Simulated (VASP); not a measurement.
# RbLuSe2 (R-3m) in VASP: further runs

Runs on RbLuSe2. Level: PBEsol. Tasks: electric field gradients.

Everything below comes from runs of VASP 6.6.1. Logs are shortened: lines on timing, memory, paths and dates and some standing lists are left out, and cuts for length are marked.

### Step 1. The cell of the first run

The structure is trigonal, space group R-3m (No. 166). The conventional cell has a = 4.171 Å, b = 4.171 Å, c = 23.614 Å, α = 90.00°, β = 90.00°, γ = 120.00°. Within 4.7 Å of Rb (site symmetry -3m) lie 6 Se at 3.40 Å and 6 Rb at 4.17 Å and 6 Lu at 4.61 Å. Within 3.8 Å of Lu (site symmetry -3m) lie 6 Se at 2.86 Å. Within 4.0 Å of Se (site symmetry 3m) lie 3 Lu at 2.86 Å and 3 Rb at 3.40 Å and 3 Se at 3.91 Å.

### Step 2. Electric field gradients, PBEsol (equal xx and yy strain of +1 %)

Contents of INCAR:

```
ALGO = Normal ; EDIFF = 1E-8
ENCUT = 520 ; GGA = PS
ISIF = 2 ; ISMEAR = -1
LASPH = True ; LCHARG = False
LEFG = True ; LREAL = False
LWAVE = False ; NBANDS = 31
NELM = 80 ; PREC = Accurate
SIGMA = 0.03
```

Contents of KPOINTS:

```
k-points
0
Gamma
  7 7 7
```

Contents of POSCAR:

```
RbLuSe2
1.0
    2.0853480273      1.2039762449      7.8713300000
   -2.0853480273      1.2039762449      7.8713300000
    0.0000000000     -2.4079524898      7.8713300000
Rb Lu Se
1 1 2
Direct
    0.0000000000      0.0000000000      0.0000000000
    0.5000000000      0.5000000000      0.5000000000
    0.2317900000      0.2317900000      0.2317900000
    0.7682100000      0.7682100000      0.7682100000
```

Potentials or basis: VASP PAW PBE potentials, release 64 (Rb_sv, Lu, Se).

Started as:

```console
cat potpaw_PBE.64/Rb_sv/POTCAR potpaw_PBE.64/Lu/POTCAR potpaw_PBE.64/Se/POTCAR > POTCAR
mpirun -np 1 vasp_std > vasp.out
```

OUTCAR:

```text
EDIFF = 1E-8
   ENCUT = 520
   GGA = PS
   ISIF = 2
   ISMEAR = -1
   LASPH = True
   LREAL = False
   NELM = 80
   PREC = Accurate

 ion  position               nearest neighbor table
   1  0.000  0.000  0.000-   4 3.40   3 3.40   4 3.40   4 3.40   3 3.40   3 3.40   2 4.61   2 4.61
                             2 4.61   2 4.61   2 4.61   2 4.61
   2  0.500  0.500  0.500-   3 2.86   4 2.86   3 2.86   3 2.86   4 2.86   4 2.86   1 4.61   1 4.61
                             1 4.61   1 4.61   1 4.61   1 4.61
   3  0.232  0.232  0.232-   2 2.86   2 2.86   2 2.86   1 3.40   1 3.40   1 3.40
   4  0.768  0.768  0.768-   2 2.86   2 2.86   2 2.86   1 3.40   1 3.40   1 3.40

  LATTYP: Found a trigonal (rhomboedric) cell.
 ALAT       =     8.2314076052
 COS(alpha) =     0.8716372918

  Lattice vectors:

 A1 = (   2.0853480273,   1.2039762449,   7.8713300000)
 A2 = (  -2.0853480273,   1.2039762449,   7.8713300000)
 A3 = (   0.0000000000,  -2.4079524898,   7.8713300000)

Analysis of symmetry for initial positions (statically):
=====================================================================
 Subroutine PRICEL returns:
 Original cell was already a primitive cell.

 Routine SETGRP: Setting up the symmetry group for a
 trigonal (rhombohedral) supercell.

 Subroutine GETGRP returns: Found 12 space group operations
 (whereof 12 operations were pure point group operations)
 out of a pool of 12 trial point group operations.

The static configuration has the point symmetry D_3d.

Analysis of symmetry for dynamics (positions and initial velocities):
=====================================================================
 Subroutine PRICEL returns:
 Original cell was already a primitive cell.

 Routine SETGRP: Setting up the symmetry group for a
 trigonal (rhombohedral) supercell.

 Subroutine GETGRP returns: Found 12 space group operations
 (whereof 12 operations were pure point group operations)
 out of a pool of 12 trial point group operations.

The dynamic configuration has the point symmetry D_3d.

 Subroutine INISYM returns: Found 12 space group operations
 (whereof 12 operations are pure point group operations),
 and found     1 'primitive' translations

----------------------------------------------------------------------------------------

                                     Primitive cell

  volume of cell :     118.5757

  direct lattice vectors                    reciprocal lattice vectors
     2.085348027  1.203976245  7.871330000     0.239768131  0.138430195  0.042347778
    -2.085348027  1.203976245  7.871330000    -0.239768131  0.138430195  0.042347778
     0.000000000 -2.407952490  7.871330000     0.000000000 -0.276860391  0.042347778

  length of vectors
     8.231407605  8.231407605  8.231407605     0.280080364  0.280080364  0.280080364

  position of ions in fractional coordinates (direct lattice)
     0.000000000  0.000000000  0.000000000
     0.500000000  0.500000000  0.500000000
     0.231790000  0.231790000  0.231790000
     0.768210000  0.768210000  0.768210000

  ion indices of the primitive-cell ions
   primitive index   ion index
                 1           1
                 2           2
                 3           3
                 4           4

----------------------------------------------------------------------------------------

 KPOINTS: k-points

Automatic generation of k-mesh.
 Grid dimensions read from file:
 generate k-points for:    7    7    7

 Generating k-lattice:

  Cartesian coordinates                     Fractional coordinates (reciprocal lattice)
     0.034252590  0.019775742  0.006049683     0.142857143  0.000000000 -0.000000000
    -0.034252590  0.019775742  0.006049683     0.000000000  0.142857143 -0.000000000
     0.000000000 -0.039551484  0.006049683    -0.000000000 -0.000000000  0.142857143

  Length of vectors
     0.040011481  0.040011481  0.040011481

  Shift w.r.t. Gamma in fractional coordinates (k-lattice)
     0.000000000  0.000000000  0.000000000

 Subroutine IBZKPT returns following result:
 ===========================================

 Found     44 irreducible k-points:

 Following reciprocal coordinates:
            Coordinates               Weight
  0.000000  0.000000  0.000000      1.000000
  0.142857  0.000000  0.000000      6.000000
  0.285714 -0.000000  0.000000      6.000000
  0.428571 -0.000000  0.000000      6.000000
  0.142857  0.142857  0.000000      6.000000
  0.285714  0.142857  0.000000     12.000000
[... 16 lines left out ...]
  0.285714  0.285714  0.142857      6.000000
  0.428571  0.285714  0.142857     12.000000
 [... further k-points ...]
   k-points           NKPTS =     44   k-points in BZ     NKDIM =     44   number of bands    NBANDS=     31
   number of dos      NEDOS =    301   number of ions     NIONS =      4
   total plane-waves  NPLWV = 262144
   dimension x,y,z NGX =    64 NGY =   64 NGZ =   64
   dimension x,y,z NGXF=   128 NGYF=  128 NGZF=  128
   ions per type =               1   1   2
   NGX,Y,Z   is equivalent  to a cutoff of  12.93, 12.93, 12.93 a.u.
   NGXF,Y,Z  is equivalent  to a cutoff of  25.85, 25.85, 25.85 a.u.
 SYSTEM =  unknown system
   PREC   = accura    normal or accurate (medium, high low for compatibility)
   ISTART =      0    job   : 0-new  1-cont  2-samecut
   ICHARG =      2    charge: 1-file 2-atom 10-const
   ISPIN  =      1    spin polarized calculation?
   LNONCOLLINEAR =      F non collinear calculations
   LSORBIT =      F    spin-orbit coupling
   LASPH  =      T    aspherical Exc in radial PAW
   ENCUT  =  520.0 eV  38.22 Ry    6.18 a.u.  15.30 15.30 15.30*2*pi/ulx,y,z
   NELM   =     80;   NELMIN=  2; NELMDL= -5     # of ELM steps
   EDIFF  = 0.1E-07   stopping-criterion for ELM
   LREAL  =      F    real-space projection
   EDIFFG = 0.1E-06   stopping-criterion for IOM
   NSW    =      0    number of steps for IOM
   IBRION =     -1    ionic relax: 0-MD 1-quasi-New 2-CG
   NFREE  =      0    steps in history (QN), initial steepest desc. (CG)
   ISIF   =      2    stress and relaxation
   ISYM   =      2    0-nonsym 1-usesym 2-fastsym
   POTIM  = 0.5000    time-step for ionic-motion
   TEBEG  =    0.0;   TEEND  =   0.0 temperature during run
   PSTRESS=    0.0 pullay stress
   NELECT =      46.0000    total number of electrons
   NUPDOWN=      -1.0000    fix difference up-down
   EMIN   =  10.00;   EMAX   =-10.00  energy-range for DOS
   EFERMI =   0.00;   METHOD = LEGACY
   ISMEAR =    -1;   SIGMA  =   0.03  broadening in eV -4-tet -1-fermi 0-gaus
   EFERMI_NEDOS =   21; number of points for ismear=-14 and -15
   IALGO  =     38    algorithm
   IMIX   =      4    mixing-type and parameters
     AMIX     =   0.40;   BMIX     =  1.00
     AMIX_MAG =   1.60;   BMIX_MAG =  1.00
  volume/ion in A,a.u.               =      29.64       200.05
  Fermi-wavevector in a.u.,A,eV,Ry     =   1.193976  2.256287 19.396167  1.425578
  Thomas-Fermi vector in A             =   2.329977
   LORBIT       =      0    0 simple, 1 ext, 2 COOP (PROOUT), +10 PAW based schemes
   GGA     = PS    functional components
   LHFCALC =     F    Hartree Fock is set to
   AEXX    =    0.0000 exact exchange contribution
   IVDW    =     0    specifies the selected vdW correction
   LEPSILON=     F    determine dielectric tensor
   LRPA    =     F    only Hartree local field effects (RPA)
 non-spin polarized calculation
  energy-cutoff  :      520.00
  volume of cell :      118.58
 maximum number of plane-waves:      3213
 NGX is ok and might be reduce to    64
   NGX = 31   NGY = 31   NGZ = 31

 number of electron      45.9999998 magnetization

 Free energy of the ion-electron system (eV)
  ---------------------------------------------------
  ext. energy  EPLUGINS =         0.00000000
  ---------------------------------------------------
  free energy    TOTEN  =       -20.37880337 eV

  energy without entropy =      -20.37880337  energy(sigma->0) =      -20.37880337

 E-fermi :   2.0597     XC(G=0):  -9.1541

 val. band max:        1.3656595097   @ k =   0.0000   0.0000   0.0000
 cond. band min:       3.2816639952   @ k =  -0.4286  -0.4286   0.1429
 fundamental gap:      1.9160044855
 Fermi energy:         2.0596785328

 k-point     1 :       0.0000    0.0000    0.0000
  band No.  band energies     occupation
      1     -54.2558      2.00000
      2     -24.9463      2.00000
      3     -24.8720      2.00000
      4     -24.8720      2.00000
      5     -24.8389      2.00000
      6     -10.6681      2.00000
[... 23 lines left out ...]
     30       6.4915      0.00000
     31       7.2486      0.00000

 k-point     2 :       0.1429    0.0000    0.0000
  band No.  band energies     occupation
      1     -54.2555      2.00000
      2     -24.9434      2.00000
      3     -24.8856      2.00000
      4     -24.8749      2.00000
      5     -24.8318      2.00000
      6     -10.5772      2.00000
[... 23 lines left out ...]
     30       6.9947      0.00000
     31       7.7049      0.00000

 k-point     3 :       0.2857   -0.0000    0.0000
  band No.  band energies     occupation
      1     -54.2550      2.00000
      2     -24.9372      2.00000
      3     -24.9154      2.00000
      4     -24.8815      2.00000
      5     -24.8163      2.00000
      6     -10.3622      2.00000
[... 23 lines left out ...]
     30       7.0078      0.00000
     31       7.5403      0.00000

 k-point     4 :       0.4286   -0.0000    0.0000
  band No.  band energies     occupation
      1     -54.2545      2.00000
      2     -24.9405      2.00000
      3     -24.9307      2.00000
      4     -24.8867      2.00000
      5     -24.8038      2.00000
      6     -10.2718      2.00000
[... 635 lines left out ...]
     30       7.1812      0.00000
     31       7.4957      0.00000

 k-point    23 :       0.2857    0.2857    0.1429
  band No.  band energies     occupation
      1     -54.2555      2.00000
      2     -24.9439      2.00000
      3     -24.8855      2.00000
      4     -24.8750      2.00000
      5     -24.8314      2.00000
      6     -10.6682      2.00000
[... 23 lines left out ...]
     30       6.9853      0.00000
     31       7.5096      0.00000

 k-point    24 :       0.4286    0.2857    0.1429
  band No.  band energies     occupation
      1     -54.2551      2.00000
      2     -24.9392      2.00000
      3     -24.9052      2.00000
      4     -24.8816      2.00000
      5     -24.8203      2.00000
      6     -10.4826      2.00000
[... 23 lines left out ...]
     30       6.9332      0.00000
     31       7.6431      0.00000

 [... further k-points ...]

------------------------ aborting loop because EDIFF is reached ----------------------------------------

  FORCE on cell =-STRESS in cart. coord.  units (eV):
  Direction    XX          YY          ZZ          XY          YZ          ZX
  --------------------------------------------------------------------------------------
  -------------------------------------------------------------------------------------
  Total       -1.4930085     -1.4930085     -1.0074486      0.0000000      0.0000000      0.0000000
  in kB      -20.1733032    -20.1733032    -13.6124919      0.0000000      0.0000000      0.0000000
  external PRESSURE =     -17.9863661 kB  Pullay stress =       0.0000000 kB

 VOLUME and BASIS-vectors are now :
 -----------------------------------------------------------------------------
  energy-cutoff  :      520.00
  volume of cell :      118.58
      direct lattice vectors                 reciprocal lattice vectors
     2.085348027  1.203976245  7.871330000     0.239768131  0.138430195  0.042347778
    -2.085348027  1.203976245  7.871330000    -0.239768131  0.138430195  0.042347778
     0.000000000 -2.407952490  7.871330000     0.000000000 -0.276860391  0.042347778

 POSITION                                       TOTAL-FORCE (eV/Angst)
 -----------------------------------------------------------------------------------
      0.00000      0.00000      0.00000         0.000000     -0.000000      0.000000
      0.00000      0.00000     11.80700         0.000000      0.000000      0.000000
      0.00000      0.00000      5.47349         0.000000      0.000000     -0.224216
      0.00000      0.00000     18.14050         0.000000      0.000000      0.224216
 -----------------------------------------------------------------------------------
    total drift:                               -0.000000      0.000000     -0.000000

  FREE ENERGIE OF THE ION-ELECTRON SYSTEM (eV)
  ---------------------------------------------------
  free  energy   TOTEN  =       -20.3788033677 eV

  energy  without entropy=      -20.3788033677  energy(sigma->0) =      -20.37880337

 Electric field gradients (V/A^2)
---------------------------------------------------------------------
 ion       V_xx      V_yy      V_zz      V_xy      V_xz      V_yz
---------------------------------------------------------------------
   1      20.844    20.844   -41.687     0.000     0.000    -0.000
   2     -11.259   -11.259    22.519     0.000    -0.000    -0.000
   3       5.856     5.856   -11.712    -0.000    -0.000    -0.000
   4       5.856     5.856   -11.712     0.000     0.000    -0.000
---------------------------------------------------------------------

 Electric field gradients after diagonalization (V/A^2)
 (convention: |V_zz| > |V_xx| > |V_yy|)
----------------------------------------------------------------------
 ion       V_xx      V_yy      V_zz     asymmetry (V_yy - V_xx)/ V_zz
----------------------------------------------------------------------
   1      20.844    20.844   -41.687       0.000
   2     -11.259   -11.259    22.519       0.000
   3       5.856     5.856   -11.712       0.000
   4       5.856     5.856   -11.712       0.000
----------------------------------------------------------------------

           NMR quadrupolar parameters

 Cq : quadrupolar parameter    Cq=e*Q*V_zz/h
 eta: asymmetry parameters     (V_yy - V_xx)/ V_zz
 Q  : nuclear electric quadrupole moment in mb (millibarn)
----------------------------------------------------------------------
 ion       Cq(MHz)       eta       Q (mb)
----------------------------------------------------------------------
   1      -0.101       0.000       1.000
   2       0.054       0.000       1.000
   3      -0.028       0.000       1.000
   4      -0.028       0.000       1.000
----------------------------------------------------------------------
```

It took 10 min on 1 thread of Intel Xeon Platinum 8488C (Sapphire Rapids), shared host; peak memory 0.67 GiB.

Results:

```
Free energy                             : -20.3788 eV
Pressure                                : -1.8 GPa
Largest force                           : 0.224 eV/Å
Band gap on the k mesh                  : 1.92 eV (least direct gap 2.52 eV)
Largest electric field gradient by atom : Rb -41.7; Lu +22.5; Se -11.7 V/Å²
```

Forces on the atoms (eV/Å):
```
Rb   0.000  0.000  0.000
Lu   0.000  0.000  0.000
Se   0.000  0.000 -0.224
Se   0.000  0.000  0.224
```

Stress tensor (GPa, compression positive):
```
-2.02  0.00  0.00
 0.00 -2.02  0.00
 0.00  0.00 -1.36
```

Electric field gradients, principal values (V/Å²):
| atom | least | middle | greatest (by size) |
| --- | --- | --- | --- |
| 1 Rb | 20.844 | 20.844 | -41.687 |
| 2 Lu | -11.259 | -11.259 | 22.519 |
| 3 Se | 5.856 | 5.856 | -11.712 |
| 4 Se | 5.856 | 5.856 | -11.712 |

Caveat: the cell differs from its parent crystal (equal xx and yy strain of +1 %); without QUAD_EFG the Cq values of the log hold for a quadrupole moment of 1 mb, not for the nuclei; the PAW data sets were made with another functional, which shifts forces and pressure a little; spin-orbit coupling is left out, which moves the levels of the heavy elements. A k mesh can miss the band edges.

(Continued in part 2 of 2.)
